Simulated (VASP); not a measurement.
# CuPd (P4/mmm) in VASP: a series of runs, part 2 of 2

VASP 6.6.1. Earlier steps stand in the parts before.

### 4 Single point, PBEsol (strain +0.0050 x Voigt [1, 1, 0, 0, 0, 0])

The input, INCAR:

```
  ALGO = Fast
  EDIFF = 1E-6
  ENCUT = 520
  GGA = PS
  ISIF = 2
  ISMEAR = 0
  LASPH = True
  LCHARG = True
  LELF = True
  LREAL = False
  LVHAR = True
  LWAVE = False
  NBANDS = 18
  NELM = 100
  PREC = Accurate
  SIGMA = 0.15
```

The input, KPOINTS:

```
k-points
0
Gamma
  16 16 16
```

The input, POSCAR:

```
CuPd
1.0
    3.0029400000      0.0000000000      0.0000000000
    0.0000000000      3.0029400000      0.0000000000
    0.0000000000      0.0000000000      2.9880000000
Cu Pd
1 1
Direct
    0.0000000000      0.0000000000      0.0000000000
    0.5000000000      0.5000000000      0.5000000000
```

Potentials or basis: VASP PAW PBE potentials, release 64 (Cu, Pd).

The run is started by

```sh
cat potpaw_PBE.64/Cu/POTCAR potpaw_PBE.64/Pd/POTCAR > POTCAR
mpirun -np 1 vasp_std > vasp.out
```

OUTCAR:

```text
EDIFF = 1E-6
   ENCUT = 520
   GGA = PS
   ISIF = 2
   ISMEAR = 0
   LASPH = True
   LREAL = False
   NELM = 100
   PREC = Accurate

 ion  position               nearest neighbor table
   1  0.000  0.000  0.000-   2 2.60   2 2.60   2 2.60   2 2.60   2 2.60   2 2.60   2 2.60   2 2.60

   2  0.500  0.500  0.500-   1 2.60   1 2.60   1 2.60   1 2.60   1 2.60   1 2.60   1 2.60   1 2.60

  LATTYP: Found a simple tetragonal cell.
 ALAT       =     3.0029400000
 C/A-ratio  =     0.9950248756

  Lattice vectors:

 A1 = (   3.0029400000,   0.0000000000,   0.0000000000)
 A2 = (   0.0000000000,   3.0029400000,   0.0000000000)
 A3 = (   0.0000000000,   0.0000000000,   2.9880000000)

Analysis of symmetry for initial positions (statically):
=====================================================================
 Subroutine PRICEL returns:
 Original cell was already a primitive cell.

 Routine SETGRP: Setting up the symmetry group for a
 simple tetragonal supercell.

 Subroutine GETGRP returns: Found 16 space group operations
 (whereof 16 operations were pure point group operations)
 out of a pool of 16 trial point group operations.

The static configuration has the point symmetry D_4h.

Analysis of symmetry for dynamics (positions and initial velocities):
=====================================================================
 Subroutine PRICEL returns:
 Original cell was already a primitive cell.

 Routine SETGRP: Setting up the symmetry group for a
 simple tetragonal supercell.

 Subroutine GETGRP returns: Found 16 space group operations
 (whereof 16 operations were pure point group operations)
 out of a pool of 16 trial point group operations.

The dynamic configuration has the point symmetry D_4h.

[... 106 lines left out ...]
   POTIM  = 0.5000    time-step for ionic-motion
   TEBEG  =    0.0;   TEEND  =   0.0 temperature during run
   PSTRESS=    0.0 pullay stress
   NELECT =      21.0000    total number of electrons
   NUPDOWN=      -1.0000    fix difference up-down
   EMIN   =  10.00;   EMAX   =-10.00  energy-range for DOS
   EFERMI =   0.00;   METHOD = LEGACY
   ISMEAR =     0;   SIGMA  =   0.15  broadening in eV -4-tet -1-fermi 0-gaus
   EFERMI_NEDOS =   21; number of points for ismear=-14 and -15
   IALGO  =     68    algorithm
   IMIX   =      4    mixing-type and parameters
     AMIX     =   0.40;   BMIX     =  1.00
     AMIX_MAG =   1.60;   BMIX_MAG =  1.00
  volume/ion in A,a.u.               =      13.47        90.92
  Fermi-wavevector in a.u.,A,eV,Ry     =   1.506572  2.847009 30.881959  2.269760
  Thomas-Fermi vector in A             =   2.617272
   LORBIT       =      0    0 simple, 1 ext, 2 COOP (PROOUT), +10 PAW based schemes
   GGA     = PS    functional components
   LHFCALC =     F    Hartree Fock is set to
   AEXX    =    0.0000 exact exchange contribution
   IVDW    =     0    specifies the selected vdW correction
   LEPSILON=     F    determine dielectric tensor
   LRPA    =     F    only Hartree local field effects (RPA)
 non-spin polarized calculation
 RMM-DIIS sequential band-by-band and
 Gauss-broadening in eV      SIGMA  =   0.15
  energy-cutoff  :      520.00
  volume of cell :       26.94
 maximum number of plane-waves:       740
 NGX is ok and might be reduce to    24
   NGX = 11   NGY = 11   NGZ = 11

 number of electron      21.0000019 magnetization

 Free energy of the ion-electron system (eV)
  ---------------------------------------------------
  ext. energy  EPLUGINS =         0.00000000
  ---------------------------------------------------
  free energy    TOTEN  =       -10.48433514 eV

  energy without entropy =      -10.46842628  energy(sigma->0) =      -10.47638071

 E-fermi :   8.0308     XC(G=0): -13.0681

 val. band max:        8.0274845131   @ k =   0.5000   0.4375   0.0000
 cond. band min:       8.0315459258   @ k =   0.4375   0.0000   0.5000
 fundamental gap:      0.0040614126
 Fermi energy:         8.0307555653

 k-point     1 :       0.0000    0.0000    0.0000
  band No.  band energies     occupation
      1       0.3020      2.00000
      2       3.5916      2.00000
      3       3.5945      2.00000
      4       5.6259      2.00000
      5       5.6510      2.00000
      6       5.6510      2.00000
[... 481 lines left out ...]
      5       5.5722      2.00000
      6       5.7689      2.00000
[... 10 lines left out ...]
     17      24.3934      0.00000
     18      27.1327      0.00000

 [... further k-points ...]
[... 5 lines left out ...]
  --------------------------------------------------------------------------------------
  -------------------------------------------------------------------------------------
  Total       -0.9783382     -0.9783382     -0.9541487      0.0000000      0.0000000     -0.0000000
  in kB      -58.1735676    -58.1735676    -56.7352215      0.0000000      0.0000000     -0.0000000
  external PRESSURE =     -57.6941189 kB  Pullay stress =       0.0000000 kB

 VOLUME and BASIS-vectors are now :
 -----------------------------------------------------------------------------
  energy-cutoff  :      520.00
  volume of cell :       26.94
      direct lattice vectors                 reciprocal lattice vectors
     3.002940000  0.000000000  0.000000000     0.333006986  0.000000000  0.000000000
     0.000000000  3.002940000  0.000000000     0.000000000  0.333006986  0.000000000
     0.000000000  0.000000000  2.988000000     0.000000000  0.000000000  0.334672021

 POSITION                                       TOTAL-FORCE (eV/Angst)
 -----------------------------------------------------------------------------------
      0.00000      0.00000      0.00000         0.000000      0.000000      0.000000
      1.50147      1.50147      1.49400         0.000000      0.000000      0.000000
 -----------------------------------------------------------------------------------
    total drift:                                0.000000      0.000000     -0.000000

  FREE ENERGIE OF THE ION-ELECTRON SYSTEM (eV)
  ---------------------------------------------------
  free  energy   TOTEN  =       -10.4843351373 eV

  energy  without entropy=      -10.4684262790  energy(sigma->0) =      -10.47638071
```

Run time: 3 min. Hardware: 1 thread of Intel Xeon Platinum 8259CL at 2.50GHz (Skylake/Cascade Lake), shared host; peak memory 0.31 GiB.

Results:

| Property | Result |
| --- | --- |
| Free energy | -10.4843 eV |
| Pressure | -5.8 GPa |
| Band gap on the k mesh | zero (an odd number of electrons rules out a gap without spin polarisation) |

Caveat: the cell differs from its parent crystal (strain +0.0050 x Voigt [1, 1, 0, 0, 0, 0]); the cell stands under tension; the PAW data sets were made with another functional, which shifts forces and pressure a little.

### 5 Single point, PBEsol (strain +0.0100 x Voigt [1, 1, 0, 0, 0, 0])

The input, INCAR:

```
PREC = Accurate ; ENCUT = 520
EDIFF = 1E-7 ; ISMEAR = 0
SIGMA = 0.15 ; LREAL = False
LASPH = True ; NELM = 80
ALGO = Fast ; ISIF = 2
LWAVE = False ; LCHARG = False
GGA = PS ; NBANDS = 18
```

The input, KPOINTS:

```
Automatic mesh
0
Gamma
  16 16 16
```

The input, POSCAR:

```
CuPd
1.0
    3.0178800000      0.0000000000      0.0000000000
    0.0000000000      3.0178800000      0.0000000000
    0.0000000000      0.0000000000      2.9880000000
Cu Pd
1 1
Direct
    0.0000000000      0.0000000000      0.0000000000
    0.5000000000      0.5000000000      0.5000000000
```

Potentials or basis: VASP PAW PBE potentials, release 64 (Cu, Pd).

The run is started by

```sh
cat potpaw_PBE.64/Cu/POTCAR potpaw_PBE.64/Pd/POTCAR > POTCAR
mpirun -np 1 vasp_std > vasp.out
```

OUTCAR:

```text
PREC = Accurate
   ENCUT = 520
   EDIFF = 1E-7
   ISMEAR = 0
   LREAL = False
   LASPH = True
   NELM = 80
   ISIF = 2
   GGA = PS

 ion  position               nearest neighbor table
   1  0.000  0.000  0.000-   2 2.60   2 2.60   2 2.60   2 2.60   2 2.60   2 2.60   2 2.60   2 2.60

   2  0.500  0.500  0.500-   1 2.60   1 2.60   1 2.60   1 2.60   1 2.60   1 2.60   1 2.60   1 2.60

  LATTYP: Found a simple tetragonal cell.
 ALAT       =     3.0178800000
 C/A-ratio  =     0.9900990099

  Lattice vectors:

 A1 = (   3.0178800000,   0.0000000000,   0.0000000000)
 A2 = (   0.0000000000,   3.0178800000,   0.0000000000)
 A3 = (   0.0000000000,   0.0000000000,   2.9880000000)

Analysis of symmetry for initial positions (statically):
=====================================================================
 Subroutine PRICEL returns:
 Original cell was already a primitive cell.

 Routine SETGRP: Setting up the symmetry group for a
 simple tetragonal supercell.

 Subroutine GETGRP returns: Found 16 space group operations
[... 158 lines left out ...]

 Free energy of the ion-electron system (eV)
  ---------------------------------------------------
  ext. energy  EPLUGINS =         0.00000000
  ---------------------------------------------------
  free energy    TOTEN  =       -10.47318379 eV

  energy without entropy =      -10.45722199  energy(sigma->0) =      -10.46520289

 E-fermi :   7.8906     XC(G=0): -13.0083

 val. band max:        7.8905295298   @ k =   0.4375   0.0000   0.5000
 cond. band min:       7.8946567252   @ k =   0.5000   0.1875   0.0625
 fundamental gap:      0.0041271955
 Fermi energy:         7.8905567271

 k-point     1 :       0.0000    0.0000    0.0000
  band No.  band energies     occupation
      1       0.2336      2.00000
      2       3.5170      2.00000
      3       3.5225      2.00000
      4       5.5029      2.00000
      5       5.5523      2.00000
      6       5.5523      2.00000
[... 481 lines left out ...]
      5       5.4871      2.00000
      6       5.6723      2.00000
[... 10 lines left out ...]
     17      24.2427      0.00000
     18      26.8482      0.00000

 [... further k-points ...]
[... 5 lines left out ...]
  --------------------------------------------------------------------------------------
  -------------------------------------------------------------------------------------
  Total       -1.2809897     -1.2809897     -1.2338429      0.0000000      0.0000000     -0.0000000
  in kB      -75.4174240    -75.4174240    -72.6416897      0.0000000      0.0000000     -0.0000000
  external PRESSURE =     -74.4921792 kB  Pullay stress =       0.0000000 kB

 VOLUME and BASIS-vectors are now :
 -----------------------------------------------------------------------------
  energy-cutoff  :      520.00
  volume of cell :       27.21
      direct lattice vectors                 reciprocal lattice vectors
     3.017880000  0.000000000  0.000000000     0.331358437  0.000000000  0.000000000
     0.000000000  3.017880000  0.000000000     0.000000000  0.331358437  0.000000000
     0.000000000  0.000000000  2.988000000     0.000000000  0.000000000  0.334672021

 POSITION                                       TOTAL-FORCE (eV/Angst)
 -----------------------------------------------------------------------------------
      0.00000      0.00000      0.00000         0.000000      0.000000      0.000000
      1.50894      1.50894      1.49400         0.000000      0.000000      0.000000
 -----------------------------------------------------------------------------------
    total drift:                                0.000000      0.000000     -0.000000

  FREE ENERGIE OF THE ION-ELECTRON SYSTEM (eV)
  ---------------------------------------------------
  free  energy   TOTEN  =       -10.4731837946 eV

  energy  without entropy=      -10.4572219855  energy(sigma->0) =      -10.46520289
```

stdout:

```text
POSCAR found type information on POSCAR CuPd
 POSCAR found :  2 types and       2 ions
 scaLAPACK will be used
 -----------------------------------------------------------------------------
|                                                                             |
|                                                                             |
|     You enforced a specific xc type in the INCAR file but a different       |
|     I HOPE YOU KNOW WHAT YOU ARE DOING!                                     |
|                                                                             |
 -----------------------------------------------------------------------------

 LDA part: xc-table for (Slater+PW92), standard interpolation
 POSCAR, INCAR and KPOINTS ok, starting setup
 FFT: planning ... GRIDC
 FFT: planning ... GRID_SOFT
 FFT: planning ... GRID
 WAVECAR not read
 entering main loop
WARNING in EDDRMM: call to ZHEGV failed, returncode =   8  4     18
WARNING in EDDRMM: call to ZHEGV failed, returncode =   8  4     17
WARNING in EDDRMM: call to ZHEGV failed, returncode =   8  4     17
WARNING in EDDRMM: call to ZHEGV failed, returncode =   6  3     17
WARNING in EDDRMM: call to ZHEGV failed, returncode =   8  4     16
WARNING in EDDRMM: call to ZHEGV failed, returncode =   8  4     18
```

Run time: 2.9 min. Hardware: 1 thread of Intel Xeon Platinum 8259CL at 2.50GHz (Skylake/Cascade Lake), shared host; peak memory 0.31 GiB.

What came out:

| Quantity | Value |
| --- | --- |
| Free energy | -10.4732 eV |
| Pressure | -7.4 GPa |
| Band gap on the k mesh | zero (an odd number of electrons rules out a gap without spin polarisation) |

Levels at points of the mesh, in eV from the Fermi level:
| k point | band 7 | band 8 | band 9 | band 10 | band 11 | band 12 | band 13 | band 14 | band 15 | band 16 |
| --- | --- | --- | --- | --- | --- | --- | --- | --- | --- | --- |
| (0.00, 0.00, 0.00) | -1.10 | -1.04 | -0.13 | -0.13 | -0.12 | 8.72 | 8.72 | 9.05 | 15.71 | 15.84 |
| (0.50, 0.00, 0.00) | -1.91 | -1.89 | -1.55 | -0.97 | -0.62 | 1.04 | 14.52 | 15.54 | 15.61 | 15.81 |
| (0.50, 0.50, 0.00) | -1.04 | -0.26 | 0.01 | 0.01 | 0.81 | 0.81 | 6.55 | 6.63 | 15.48 | 16.55 |
| (0.00, 0.00, 0.50) | -1.92 | -1.92 | -1.56 | -0.99 | -0.55 | 1.17 | 14.46 | 15.64 | 15.64 | 15.70 |
| (0.50, 0.00, 0.50) | -0.97 | -0.22 | 0.01 | 0.02 | 0.87 | 0.89 | 6.64 | 6.75 | 15.22 | 16.37 |
| (0.50, 0.50, 0.50) | -1.21 | -1.19 | -0.20 | -0.16 | 6.27 | 7.78 | 7.81 | 7.81 | 9.11 | 9.21 |

Caveat: the cell differs from its parent crystal (strain +0.0100 x Voigt [1, 1, 0, 0, 0, 0]); the cell stands under tension; the PAW data sets were made with another functional, which shifts forces and pressure a little.

### 6 Overview

| cell | further INCAR settings | gap on the mesh (eV) | pressure (GPa) |
| --- | --- | --- | --- |
| a = 2.958, b = 2.958, c = 2.988 Å, 2 atoms | ALGO = Fast; EDIFF = 1e-06; NBANDS = 18 | none | -0.1 |
| a = 2.973, b = 2.973, c = 2.988 Å, 2 atoms | ALGO = Fast; EDIFF = 1e-07; NBANDS = 18 | none | -2.7 |
| a = 3.003, b = 3.003, c = 2.988 Å, 2 atoms | ALGO = Fast; EDIFF = 1e-06; NBANDS = 18 | none | -5.8 |
| a = 3.018, b = 3.018, c = 2.988 Å, 2 atoms | ALGO = Fast; EDIFF = 1e-07; NBANDS = 18 | none | -7.4 |

Alike in all rows: task single point; level PBEsol; potentials or basis VASP PAW PBE potentials, release 64 (Cu, Pd); no spin polarisation; k mesh 16 × 16 × 16; cutoff (eV) 520; smearing gaussian 0.15 eV.

Caveats: the PAW data sets were made with another functional, which shifts forces and pressure a little; the cell stands under tension (at least some runs).

Total energies depend on the potentials used, so only differences within one code and one set of settings carry meaning.
